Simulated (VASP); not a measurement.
# PbSe (Clausthalite) with r2SCAN: from relaxation to properties, part 4 of 4

Wanted: the relaxed cell of PbSe (Clausthalite) and its properties. Left out of this account: 1 further run (relaxation: a spoilt try). The start is a cell from a database of measured crystal structures.

VASP 6.6.1; r2SCAN; plane waves and PAW (Pb_d, Se).

Still holding for the runs below: Spin-orbit coupling is off here; with elements this heavy it splits and shifts levels by tenths of an eV or more.

So far, gap on the k-mesh (eV): step 2 (full relaxation (r2SCAN)) 0.667; step 3 (second relaxation) 0.667; step 6 (density of states (r2SCAN)) 0.951. The relaxed cell has a = 6.175 Å (conventional setting).

### 8. Independent-particle dielectric function (r2SCAN)

LOPTICS sums transitions from filled to empty bands. The mesh is finer than in the run before. NBANDS is raised for it.

File INCAR:

```
SYSTEM = PbSe
PREC = Accurate
ENCUT = 400
EDIFF = 1E-06
NELM = 100
ISMEAR = 0
SIGMA = 0.05
LREAL = .FALSE.
ALGO = Normal
METAGGA = R2SCAN
LASPH = .TRUE.
NBANDS = 26
LORBIT = 11
LWAVE = .FALSE.
LCHARG = .FALSE.
KPAR = 2
LOPTICS = .TRUE.
NEDOS = 1500
CSHIFT = 0.1
```

File POSCAR:

```
PbSe
1.0
    0.0000000000      3.0873736665      3.0873736665
    3.0873736665      0.0000000000      3.0873736665
    3.0873736665      3.0873736665      0.0000000000
Pb Se
1 1
Direct
    0.0000000000      0.0000000000      0.0000000000
    0.5000000000      0.5000000000      0.5000000000
```

File KPOINTS:

```
Automatic mesh
0
Gamma
9 9 9
0 0 0
```

The projector-augmented-wave data sets are Pb_d and Se (PBE family, release 64).

Run with:

```
mpirun -np 2 vasp_std
```

Output:

```text
[... set-up lines as in an earlier step ...]
 entering main loop
       N       E                     dE             d eps       ncg     rms          rms(c)
DAV:   1     0.948672532169E+02    0.94867E+02   -0.76270E+03  1852   0.660E+02
DAV:   2    -0.630799142990E+02   -0.15795E+03   -0.14771E+03  1934   0.221E+02
DAV:   3    -0.763531761677E+02   -0.13273E+02   -0.13134E+02  2342   0.691E+01
DAV:   4    -0.766822586112E+02   -0.32908E+00   -0.32876E+00  2198   0.110E+01
DAV:   5    -0.766924685359E+02   -0.10210E-01   -0.10209E-01  2528   0.194E+00    0.295E+00
DAV:   6    -0.719356171220E+02    0.47569E+01   -0.14041E+00  2282   0.153E+01    0.208E+00
DAV:   7    -0.719228171284E+02    0.12800E-01   -0.20136E-01  2154   0.270E+00    0.113E+00
DAV:   8    -0.719334842244E+02   -0.10667E-01   -0.12866E-02  2216   0.938E-01    0.584E-01
DAV:   9    -0.719378242624E+02   -0.43400E-02   -0.70192E-03  1998   0.667E-01    0.202E-01
DAV:  10    -0.719376983266E+02    0.12594E-03   -0.19586E-04  2460   0.111E-01    0.145E-01
DAV:  11    -0.719376593800E+02    0.38947E-04   -0.67009E-04  2504   0.243E-01    0.345E-02
DAV:  12    -0.719376447564E+02    0.14624E-04   -0.48984E-05  2522   0.623E-02    0.146E-02
DAV:  13    -0.719376446487E+02    0.10769E-06   -0.84776E-06  2580   0.272E-02
   1 F= -.71937645E+02 E0= -.71937645E+02  d E =-.148329E-11
 optical routines
 imaginary and real dielectric function
 direction            1
 direction            2
 direction            3
```

It took 94 s on 2 MPI ranks of AMD EPYC 7R43, shared host; peak memory 0.33 GiB.

From OUTCAR (step 8):

```text
   k-points           NKPTS =     35   k-points in BZ     NKDIM =     35   number of bands    NBANDS=     26

   NELECT =      20.0000    total number of electrons

 E-fermi :   4.6707

 k-point     1 :       0.0000    0.0000    0.0000
  band No.  band energies     occupation
    ...
      6      -9.3282      2.00000
      7      -1.8042      2.00000
      8       2.6899      2.00000
      9       2.6899      2.00000
     10       2.6899      2.00000
     11       9.5736      0.00000
     12       9.5736      0.00000
     13       9.5736      0.00000
     14      11.6086      0.00000
     15      11.6086      0.00000
    ...

  Total        0.0140648      0.0140648      0.0140648      0.0000000      0.0000000      0.0000000
  in kB        0.3828665      0.3828665      0.3828665      0.0000000      0.0000000      0.0000000
  external PRESSURE =       0.3828665 kB  Pullay stress =       0.0000000 kB

 POSITION                                       TOTAL-FORCE (eV/Angst)
 -----------------------------------------------------------------------------------
      0.00000      0.00000      0.00000         0.000000      0.000000      0.000000
      3.08737      3.08737      3.08737        -0.000000     -0.000000     -0.000000
 -----------------------------------------------------------------------------------
    total drift:                               -0.000000      0.000000      0.000000

  FREE ENERGIE OF THE ION-ELECTRON SYSTEM (eV)
  ---------------------------------------------------
  free  energy   TOTEN  =       -71.9376446487 eV

  energy  without entropy=      -71.9376446487  energy(sigma->0) =      -71.93764465

 plasma frequency squared (from intraband transitions) (eV^2)
  --------------------------------------------------------------------------------------
       0.000       0.000       0.000
       0.000       0.000       0.000
       0.000       0.000       0.000

[... 8 parts as in an earlier step ...]

[... 8 further parts left out ...]
```

These are independent-particle spectra without excitons or local fields, and fine structure depends on the mesh and on CSHIFT.

Numbers from this step:

```yaml
scf_cycles: 13
bands: 26
irreducible_k_points: 35
fermi_energy: 4.671 eV
pressure: 0.03829 GPa
gap_on_the_k_mesh: 0.9512 eV
least_direct_gap_on_the_k_mesh: 0.9512 eV
```

The imaginary dielectric function, xx has structure finer than the step of the table below, so its rows give means over 1 eV, whole bins alone (the curve runs from 0 to 25.0 eV). Peaks (eV: height): 2.6: 46.8, 3.2: 38.3.

Table of imaginary dielectric function, xx by photon energy; means over each step:

photon energy (eV), imaginary dielectric function, xx and a bar:
```
        1        1.5 #
        2       11.4 ###########
        3       31.3 ##############################
        4       11.4 ###########
        5        4.9 #####
        6        2.5 ##
        7        2.8 ###
        8        3.2 ###
        9        2.7 ##
       10        2.4 ##
       11        1.7 #
       12        1.4 #
       13        1.0 #
       14        0.7 #
       15        0.4 
       16        0.4 
       17        0.3 
       18        0.3 
       19        0.5 
       20        0.6 
       21        0.4 
       22        0.5 
       23        0.2 
       24        0.2
```

The real dielectric function, xx by photon energy:

```csv
photon energy (eV),"real dielectric function, xx"
0,16.4
1,18.5
2,24.1
3,5.11
4,-4.85
5,-5.84
6,-1.34
7,-0.358
8,0.542
9,-0.862
10,-0.682
11,-0.809
12,-0.805
13,-0.711
14,-0.618
15,-0.0947
16,0.0511
17,0.210
18,0.398
19,0.656
20,0.425
21,0.253
22,0.184
23,0.323
24,0.415
```

This mesh misses the point of the least direct gap (0.67 eV in the band run), so the true onset lies lower. The mean of ε2 over directions passes 5 % of its top at 1.37 eV, against a least direct gap of 0.95 eV on this mesh, so the first direct transitions are weak, forbidden or few.

### 9. What came out

```yaml
relaxed_volume: 29.43 Å³/atom
relaxed_conventional_cell_a_b_c: 6.175, 6.175, 6.175 Å
space_group_after_relaxing_within_0p02_a: Fm-3m (No. 225)
band_gap: 0.667 eV, direct
gap_among_the_points_of_the_dos_mesh_alone_an_upper_bound: 0.951 eV
highest_zone_centre_mode: 21.4 cm⁻¹
strongest_peak_of_eps_2_mean_over_directions: 2.62 eV
eps_1_at_zero_frequency_no_local_fields_mean: 16.4
```

In words: With r2SCAN, PbSe (Clausthalite) relaxes to 29.43 Å³/atom in space group Fm-3m (held by the symmetry of the run) and has a direct gap of 0.667 eV. Against the listed cell the volume lies +2.6 %. Bands along the symmetry lines (r2SCAN): On this path the gap is direct, 0.67 eV, with the valence top at L and the conduction bottom at L. Vibrations at Γ (r2SCAN): The highest mode in this list at Γ, 21.4 cm⁻¹, is mostly motion of Se (72 % of the kinetic energy). Experiment finds a gap of 0.24 eV (pmc:9296461); the computed 0.67 eV is not graded against it, since it lacks spin-orbit coupling or the sample's magnetic order. Spin-orbit coupling is left out, and with elements this heavy it would split and shift bands near the edges, and it can change the kind of a small gap. Modes at Γ alone can't show that the crystal is stable at other wave vectors, and the LO-TO splitting is not included. No search among competing phases was made, and a listed structure need not be the one stable at ambient conditions. All values are for a static lattice at zero temperature.

[Lines on the potential files, build, host, timing and source positions are cut from VASP's logs without a mark.]

[Logs are printed without paths, hosts, clocks, repeated set-up lines and the standing remarks that a program may print on its own settings, such as how far it seeks lower states.]

[Hosts, paths, dates, database ids (printed as entryN), source tags and the programs' standing remarks are cut or masked in the printed files.]

[A measured line is paired with the nearest computed mode of its activity, which favours agreement.]

[In band tables of VASP the shares of atoms and orbitals are scaled to a sum of 1 inside the atoms' spheres.]
